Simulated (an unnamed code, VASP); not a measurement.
# MoSe2: VASP beside the unnamed code, part 2 of 2

Aim: how closely do two programs agree when they are given the same cell, functional and k mesh?

VASP 6.6.1 and the unnamed code.

So far: Starting point; VASP: band structure, PBE-EpsX with an exact-exchange share of 0.075.

The database entry behind the starting cell has ideal inner coordinates that were not refined, so it need not match the best structure at ambient conditions.

### 3. The unnamed code: band structure, PBE-EpsX with an exact-exchange share of 0.075

Level of this step: the unnamed code beside VASP: Kohn-Sham DFT, plane waves, PBE-EpsX (unnamed code).

The unnamed code runs on its default PAW (the set named soft_2) files.

The same cell, functional, mesh and smearing now go to the unnamed code, which takes its cutoff from its data sets.

Input file input.yaml:

```yaml
crystal:
  lattice:
    - [3.288, 0.0, 0.0]
    - [-1.644, 2.8474915276, 0.0]
    - [0.0, 0.0, 12.9]
  atoms:
    - { symbol: Mo, position: [0.3333333333, 0.6666666667, 0.25] }
    - { symbol: Mo, position: [0.6666666667, 0.3333333333, 0.75] }
    - { symbol: Se, position: [0.3333333333, 0.6666666667, 0.625] }
    - { symbol: Se, position: [0.6666666667, 0.3333333333, 0.125] }
    - { symbol: Se, position: [0.3333333333, 0.6666666667, 0.875] }
    - { symbol: Se, position: [0.6666666667, 0.3333333333, 0.375] }
hamiltonian:
  xc: { exchange: pbe, correlation: pbe, exx: { coeff: 0.075 } }
  pseudopotentials: { kind: paw }
kpoints:
  mp_grid: { grid: [5, 5, 1] }
  band_path:
    path:
      - [0.0, 0.0, 0.0]
      - [0.4, 0.0, 0.0]
      - [0.4, 0.2, 0.0]
      - [0.33333, 0.33333, 0.0]
      - [0.2, 0.2, 0.0]
      - [0.0, 0.0, 0.1]
      - [0.0, 0.0, 0.5]
      - [0.4, 0.0, 0.5]
      - [0.4, 0.2, 0.5]
      - [0.2, 0.2, 0.5]
      - [0.5, 0.0, 0.4]
      - [0.33333, 0.33333, 0.0]
      - [0.33333, 0.33333, 0.5]
    npoints: 1
scf:
  occupations: { method: gaussian, width: 0.02 }
  n_extra_bands: 9
output:
  forces: true
  stress: true
  eigenvalues: true
```

Command:

```bash
$ dft run input.yaml --threads 4 --pin off --max-ram 9216MiB --backend cpu --events-out ev --progress --plain --runs-dir out
```

Numbers of over 12 decimals in the logs are rounded to 6 here.

Output:

```text
Warning: output.stress: scf.convergence.dr2_threshold = 1e-7 eV (the SCF's general default) is looser than the 6e-10 eV advised for a printed stress (1e-10 eV for each atom of the cell: 6). What an SCF threshold leaves in a stress goes as its square root, and in the free energy as the threshold itself, and one threshold admits the most on a small cell: [figures from the program's tests cut] Set scf.convergence.dr2_threshold to 6e-10 eV or tighter. The threshold is an SCF's pass mark: one that does not reach it within its budget of iterations ends unconverged, or closes short of it on a stop that the run arms, and scf.convergence.dr2_threshold's page says what that costs each kind of run
Warning: output.stress: scf.exx.energy_threshold = 1e-6 eV is looser than the 6e-8 eV advised for a stress under a hybrid functional (1e-8 eV for each atom of the cell: 6). Every SCF of the exchange loop can meet its threshold on dr2 while the loop round them stops early: no threshold on dr2 bounds what that leaves in the stress. Set scf.exx.energy_threshold to 6e-8 eV or tighter. The threshold is the loop's pass mark: a loop that does not reach it within its budget of cycles ends unconverged, and scf.exx.energy_threshold's page has the law
scf.n_extra_bands = 9 over 46 filled bands (N_el = 92.0): the run solves 55 bands
Engine: dft, aarch64-unknown-linux-gnu
Pseudopotentials: kind: paw
Pseudopotential: Mo, paw, valence charge 14, recommended cutoff 420 eV (normal), Mo.paw
Pseudopotential: Se, paw, valence charge 16, recommended cutoff 420 eV (normal), Se.paw
Functional definition: unnamed
  parameter a_1 = 0.075
  exchange = (1 - a_1)*pbe_x + a_1*exact_x
  correlation = pbe_c
Crystal: 6 atoms, lattice volume = 120.777 Å³
Basis set: ecut = 420 eV, 2395 PW (Γ), exchange–correlation on 48×48×180 points (8 copies of the dense FFT grid, shifted against one another)
Bands: 55, of which v1, the nominal top of the filled ones, is band 46 counted from 1 (45 counted from 0)
Symmetry: 24 space group operations
Space group: P63/mmc (ITA 194), of the structure as read, at distance tolerance 4.9e-5 Å
k-points: 5 of 25
Non-local potential: Mo, projectors of the file, l = 0: 3, l = 1: 2, l = 2: 2, l = 3: 1
Non-local potential: Se, projectors of the file, l = 0: 2, l = 1: 2, l = 2: 3, l = 3: 1
PAW form: soft (Blöchl's): semilocal exchange-correlation on the pseudo side does not see the compensation charge
PAW frozen core: Mo, regenerated for the run's functional, and the local potential with it (the file was generated under x = pbe(κ = 0.804, μ = 0.219515), c = pbe(β = 0.066725))
PAW frozen core: Se, regenerated for the run's functional, and the local potential with it (the file was generated under x = pbe(κ = 0.804, μ = 0.219515), c = pbe(β = 0.066725))
PAW one-centre angular grid: Mo, 590 points (default); XC on 64 Gauss nodes
PAW one-centre angular grid: Se, 590 points (default); XC on 64 Gauss nodes
Initial density: superposition of atomic densities (neutral atoms: chi_scale 0, normalization atom), corrected by the library's trained network
Initial wavefunctions: pseudopotential atomic-orbital guess
Functional: x = pbe(κ = 0.804, μ = 0.219515), c = pbe(β = 0.066725), warm-up for x = 0.925 pbe(κ = 0.804, μ = 0.219515) + 0.075 exact, c = pbe(β = 0.066725)
SCF iter   1: F=—  HF=-31792.172167 eV  |F-HF|=—  |Δ(HF+E_count)|=         —  Δρ=4.98e-3  dr2=9.50e-3  ethr=1.77e-3  ⟨swp⟩=6.2  Hψ=1050  notcnv=0
preconditioner: auto → none  [insulator: Δε(μ)=0.886 eV  Ē_g=8.414 eV  σ=0.020 eV  W_gap=1.00  n_scr=40 (ndim 8)  ℏωp=20.3 eV  f_vac=0.059  D(μ)=0.00/eV (n_scr^D=0)]
SCF iter   2: F=—  HF=-31792.183472 eV  |F-HF|=—  |Δ(HF+E_count)|=   1.13e-2  Δρ=3.25e-3  dr2=1.90e-2  ethr=1.03e-5  ⟨swp⟩=4.4  Hψ=727  notcnv=0
SCF iter   3: F=—  HF=-31792.184763 eV  |F-HF|=—  |Δ(HF+E_count)|=   1.29e-3  Δρ=2.69e-3  dr2=1.63e-2  ethr=1.03e-5  ⟨swp⟩=4.0  Hψ=679  notcnv=0
SCF iter   4: F=—  HF=-31792.184200 eV  |F-HF|=—  |Δ(HF+E_count)|=   5.63e-4  Δρ=1.07e-3  dr2=1.27e-3  ethr=1.03e-5  ⟨swp⟩=3.0  Hψ=575  notcnv=0
iter 5 solved again at ethr=1.26e-8 eV; its pass at ethr=1.39e-6 eV (dr2=1.16e-5 eV) is discarded
SCF iter   5: F=-31792.184584 eV  HF=-31792.184578 eV  |F-HF|=6.18e-6  |Δ(HF+E_count)|=   3.77e-4  Δρ=1.33e-4  dr2=8.83e-6  ethr=1.26e-8  ⟨swp⟩=4.4  Hψ=1251  notcnv=0
eigensolver tolerance schedule: the retry pair's looser diagonalisation over-reported the residual by 0.32 of it (diagonalisation noise at 0.32 of the residual, at the tolerance the schedule requests for it); recorded, not acted on — ethr = c·dr2/N_el stays at c = 1.0e-1
SCF 1 stopped early in 5 iterations: F = -31792.184584 eV  dr2 = 8.83e-6
  greatest PAW one-centre occupation: 1.000 electrons in one spin orbital (limit 2), on the Se atom at site 5 (counted from 0), in its partial waves of l = 2
Initial density: handed on by an earlier stage of this run
Initial wavefunctions: those handed on with the density
Functional: x = 0.925 pbe(κ = 0.804, μ = 0.219515) + 0.075 exact, c = pbe(β = 0.066725)
Frozen-core exchange: fock
SCF iter   1: F=—  HF=-31794.838349 eV  |F-HF|=—  |Δ(HF+E_count)|=         —  Δρ=4.29e-3  dr2=5.12e-2  ethr=9.60e-8  ⟨swp⟩=7.0  Hψ=1251  notcnv=0
preconditioner: auto → none  [insulator: Δε(μ)=1.213 eV  Ē_g=9.055 eV  σ=0.020 eV  W_gap=1.00  n_scr=40 (ndim 8)  ℏωp=20.3 eV  f_vac=0.061  D(μ)=0.00/eV (n_scr^D=0)]
SCF iter   2: F=—  HF=-31794.861560 eV  |F-HF|=—  |Δ(HF+E_count)|=   2.32e-2  Δρ=7.66e-3  dr2=2.30e-1  ethr=9.60e-8  ⟨swp⟩=5.0  Hψ=1132  notcnv=0  recentre
SCF iter   3: F=—  HF=-31794.829954 eV  |F-HF|=—  |Δ(HF+E_count)|=   3.16e-2  Δρ=1.39e-3  dr2=3.31e-3  ethr=9.60e-8  ⟨swp⟩=5.0  Hψ=1112  notcnv=0
SCF iter   4: F=—  HF=-31794.830013 eV  |F-HF|=—  |Δ(HF+E_count)|=   5.90e-5  Δρ=4.13e-4  dr2=1.50e-4  ethr=9.60e-8  ⟨swp⟩=4.0  Hψ=795  notcnv=0
SCF iter   5: F=—  HF=-31794.829987 eV  |F-HF|=—  |Δ(HF+E_count)|=   2.66e-5  Δρ=1.72e-4  dr2=1.86e-5  ethr=9.60e-8  ⟨swp⟩=3.0  Hψ=549  notcnv=0
SCF iter   6: F=—  HF=-31794.830033 eV  |F-HF|=—  |Δ(HF+E_count)|=   4.61e-5  Δρ=9.53e-5  dr2=2.71e-5  ethr=1.43e-8  ⟨swp⟩=3.4  Hψ=598  notcnv=0
SCF iter   7: F=-31794.830029 eV  HF=-31794.830029 eV  |F-HF|=2.23e-9  |Δ(HF+E_count)|=   4.07e-6  Δρ=9.06e-6  dr2=3.85e-8  ethr=1.43e-8  ⟨swp⟩=3.0  Hψ=556  notcnv=0
SCF 2 converged in 7 iterations: F = -31794.830029 eV  dr2 = 3.85e-8
  Residual-converged pass: ⟨swp⟩=4.0  Hψ=760  notcnv=0  max |occ|·‖R‖ = 6.6e-6 eV (tolerance 6.7e-6 eV)  dr2=4.02e-8  dr2_onsite=8.61e-9  max |Δocc| = 0.0e0
hybrid outer 1: dexx = +9.262e-4 eV, tail = 2.37e-6 eV
Frozen-core exchange: fock
SCF iter   1: F=—  HF=-31794.830050 eV  |F-HF|=—  |Δ(HF+E_count)|=         —  Δρ=1.18e-5  dr2=6.51e-8  ethr=1.29e-8  ⟨swp⟩=6.4  Hψ=626  notcnv=0
preconditioner: auto → none  [insulator: Δε(μ)=1.219 eV  Ē_g=9.024 eV  σ=0.020 eV  W_gap=1.00  n_scr=40 (ndim 8)  ℏωp=20.3 eV  f_vac=0.061  D(μ)=0.00/eV (n_scr^D=0)]
SCF iter   2: F=—  HF=-31794.830050 eV  |F-HF|=—  |Δ(HF+E_count)|=   3.62e-8  Δρ=5.37e-6  dr2=1.96e-8  ethr=6.29e-11  ⟨swp⟩=4.0  Hψ=836  notcnv=0
SCF iter   3: F=-31794.830050 eV  HF=-31794.830050 eV  |F-HF|=6.22e-10  |Δ(HF+E_count)|=   1.76e-9  Δρ=1.33e-6  dr2=1.71e-9  ethr=1.35e-11  ⟨swp⟩=3.0  Hψ=651  notcnv=0
SCF 3 converged in 3 iterations: F = -31794.830050 eV  dr2 = 1.71e-9
  Residual-converged pass: ⟨swp⟩=3.0  Hψ=598  notcnv=0  max |occ|·‖R‖ = 7.1e-7 eV (tolerance 7.7e-7 eV)  dr2=1.74e-9  dr2_onsite=2.76e-10  max |Δocc| = 0.0e0
hybrid outer 2: dexx = +5.016e-9 eV, tail = 4.06e-9 eV, Δε = 2.62e-4 eV (about 2.15e-5 eV left of the loop's levels), ΔF = 1.32e-3 eV/Å (tail 3.99e-4)
NSCF: frozen V_eff on 13 k-points
hybrid SCF converged: 2 outer / 10 inner (+5 warm-up), last move |dexx| = 5.02e-9 eV, tail = 4.06e-9 eV
Stability not checked: this state was not tested for a lower state beside it, because the functional holds exact exchange (a hybrid, or Hartree-Fock), whose exchange loop this test does not read (fock_operator; see scf.lower_state_search)
Free energy (F): -31794.830050 eV
Frozen-core exchange: fock
Harris-Foulkes:  -31794.830050 eV  (|F-HF|=6.22e-10)
Internal energy: -31794.830050 eV  (E = F + TS)
E sigma→0 (E₀):  -31794.830050 eV
Fermi energy:    12.998539 eV
--- Per-component energies (eV) ---
  E_band       = -1716.859887
  E_kinetic    = 1363.755999
  E_local      = -12140.237406  (includes V_loc(G=0)·N_el)
  E_nonlocal   = -2097.289813
  E_hartree    = 5755.288848
  E_xc         = -733.950628
  E_vxc        = -797.921631  (∫ρ·V_xc dr)
  E_exx        = -118.586799  (= α·E_x^exact, valence–valence)
  E_paw        = -13983.856015  (= ΣΔE_a)
  E_vpaw       = 681.431236  (= ΣTr[D̂ρ^β])
  E_aug_tail   = -0.002293  (compensation charges beyond the density's cutoff)
  E_ewald      = -9838.366413
  E_core_change = -1.585531  (= ΣΔE_core)
  E_smearing   = -0.000000  (= −TS)
  E_closure    = -0.000000  (closes the sum)
  Σ components = -31794.830050   (vs F -31794.830050, Δ=0.00e0)
--- Forces (eV/Å), atoms counted from 1 ---
  atom   1  Mo     0.00000000     0.00000000     0.00000000
  atom   2  Mo    -0.00000000    -0.00000000    -0.00000000
  atom   3  Se    -0.00000000     0.00000000    -0.92979408
  atom   4  Se    -0.00000000    -0.00000000    -0.92979408
  atom   5  Se     0.00000000     0.00000000     0.92979408
  atom   6  Se     0.00000000    -0.00000000     0.92979408
  max |Σ_I F_I| component: 7.81e-18 eV/Å
--- Stress (GPa, compression-positive) ---
        4.908529       0.000000      -0.000000
       -0.000000       4.908529       0.000000
       -0.000000       0.000000      10.663216
  P = ⅓ Tr σ = 6.8268 GPa (68.268 kbar)
--- Band table (eV; the first three rows and the last of 5) ---
  k-point 0: bands = [... 42 lower, 10.4924, 11.2579, 11.4499, 12.3895, 15.1897, 15.1897, 15.2439, 15.2439, ... 5 higher]
  k-point 1: bands = [... 42 lower, 10.4068, 11.1511, 11.3046, 11.4124, 14.1297, 14.6170, 14.7371, 14.8767, ... 5 higher]
  k-point 2: bands = [... 42 lower, 10.7279, 10.7725, 10.9354, 10.9758, 14.1348, 14.2378, 14.2728, 14.7782, ... 5 higher]
  k-point 4: bands = [... 42 lower, 9.7252, 10.1235, 11.4719, 11.6592, 13.9065, 13.9881, 14.9147, 15.0306, ... 5 higher]
```

Wall time 1.9 min (4 threads of Arm Neoverse N1, shared host); peak memory 1.1 GiB.

The column dr2 measures how far the density is from self-consistency, as an energy; F and HF (Harris–Foulkes) agree once it is small.

### 4. Differences

Known differences besides the potentials themselves: exact exchange at q = 0 is treated differently, which shows on coarse meshes; VASP keeps PBE cores, the unnamed code makes them for the functional; the data sets hold 92 valence electrons in the unnamed code (default PAW (the set named soft_2) files) and 52 in VASP; the cutoff is 420 eV in the unnamed code and 400 eV in VASP; VASP takes a coarser grid for exact exchange (PRECFOCK = Fast). Total energies have different zeros and are not compared.

The two programs side by side:

```csv
quantity,unnamed code,VASP,difference
gap over the path points (eV),1.194,1.177,+0.017
```

Forces (eV/Å; atoms numbered as in POSCAR):

```csv
atom,"unnamed code x, y, z","VASP x, y, z"
Mo1,"0.000, 0.000, 0.000","0.000, 0.000, 0.000"
Mo2,"0.000, 0.000, 0.000","0.000, 0.000, 0.000"
Se3,"0.000, 0.000, -0.930","0.000, 0.000, -0.967"
Se4,"0.000, 0.000, -0.930","0.000, 0.000, -0.967"
Se5,"0.000, 0.000, 0.930","0.000, 0.000, 0.967"
Se6,"0.000, 0.000, 0.930","0.000, 0.000, 0.967"
```

Levels at points of the path, from each program's valence-band top (eV; 4 filled, then empty):

```csv
k (reciprocal lattice),unnamed code,VASP
0.000 0.000 0.000,-1.90 -1.13 -0.94 0.00 2.80 2.80 2.85,-1.92 -1.15 -0.96 0.00 2.78 2.79 2.84
0.400 0.000 0.000,-1.66 -1.62 -1.45 -1.41 1.75 1.85 1.88,-1.68 -1.63 -1.47 -1.43 1.73 1.83 1.87
0.400 0.200 0.000,-2.66 -2.27 -0.92 -0.73 1.52 1.60 2.52,-2.67 -2.28 -0.94 -0.75 1.50 1.59 2.52
0.333 0.333 0.000,-2.59 -2.59 -0.66 -0.48 1.19 1.19 2.14,-2.60 -2.60 -0.68 -0.50 1.18 1.18 2.13
0.200 0.200 0.000,-1.76 -1.73 -1.33 -1.30 1.22 2.02 2.06,-1.77 -1.75 -1.35 -1.32 1.21 2.01 2.04
0.000 0.000 0.100,-1.90 -1.31 -0.79 -0.01 2.80 2.80 2.85,-1.92 -1.33 -0.81 -0.01 2.78 2.79 2.84
0.000 0.000 0.500,-1.92 -1.92 -0.21 -0.21 2.82 2.82 2.82,-1.94 -1.94 -0.22 -0.22 2.80 2.80 2.80
0.400 0.000 0.500,-1.53 -1.53 -1.50 -1.50 1.79 1.79 2.10,-1.55 -1.55 -1.51 -1.51 1.78 1.78 2.09
0.400 0.200 0.500,-2.53 -2.53 -0.82 -0.82 1.56 1.56 2.63,-2.54 -2.54 -0.84 -0.84 1.55 1.55 2.61
0.200 0.200 0.500,-1.79 -1.79 -1.32 -1.32 1.55 1.55 2.12,-1.80 -1.80 -1.33 -1.33 1.54 1.54 2.11
```

The forces differ by 17 meV/Å r.m.s., which is 3.8 % of the r.m.s. force of 0.46 eV/Å (both taken over all components). Among the levels compared at these points, filled levels agree within 22 meV and empty ones within 18 meV.

### 5. What the set-up changes

Further runs change the set-up of one program: the unnamed code's method, potentials or start, or VASP's data sets, cutoff or form of LDA. The table gives the unnamed code less VASP for each quantity, since a change that brings one quantity closer may part another.

```csv
run,r.m.s. force difference (meV/Å),gap over the path points (eV)
as above,17,0.017
cores kept as stored,18,0.017
The unnamed code's larger PAW set (cutoff 640 eV),18,0.020
norm-conserving potentials (cutoff 1170 eV),40,0.0096
```

Wall times of the further runs, in the table's order: the unnamed code 1.9 min, the unnamed code 6.5 min and the unnamed code 6.6 min, on 4 threads of Arm Neoverse N1, shared host.

### 6. What came out

```json
{
 "r.m.s. force difference (band structure, PBE-EpsX with an exact-exchange share of 0.075)": "3.8 % of the r.m.s. force"
}
```

In words: The r.m.s. force difference is 3.8 % of the r.m.s. force (band structure, PBE-EpsX with an exact-exchange share of 0.075), beyond the 3 % picked in this series as the mark of a large difference. Band structure, PBE-EpsX with an exact-exchange share of 0.075, norm-conserving potentials (cutoff 1170 eV): r.m.s. force difference goes from 17 to 40 meV/Å; the difference in gap over the path points goes from 0.017 to 0.0096 eV. How closely two codes agree says nothing of how well the functional describes the real material.

[Lines on the potential files, build, host, timing and source positions are cut from VASP's logs without a mark.]

[Logs are printed without paths, hosts, clocks, repeated set-up lines and the standing remarks that a program may print on its own settings, such as how far it seeks lower states.]

[Hosts, paths, dates, database ids (printed as entryN), source tags and the programs' standing remarks are cut or masked in the printed files.]
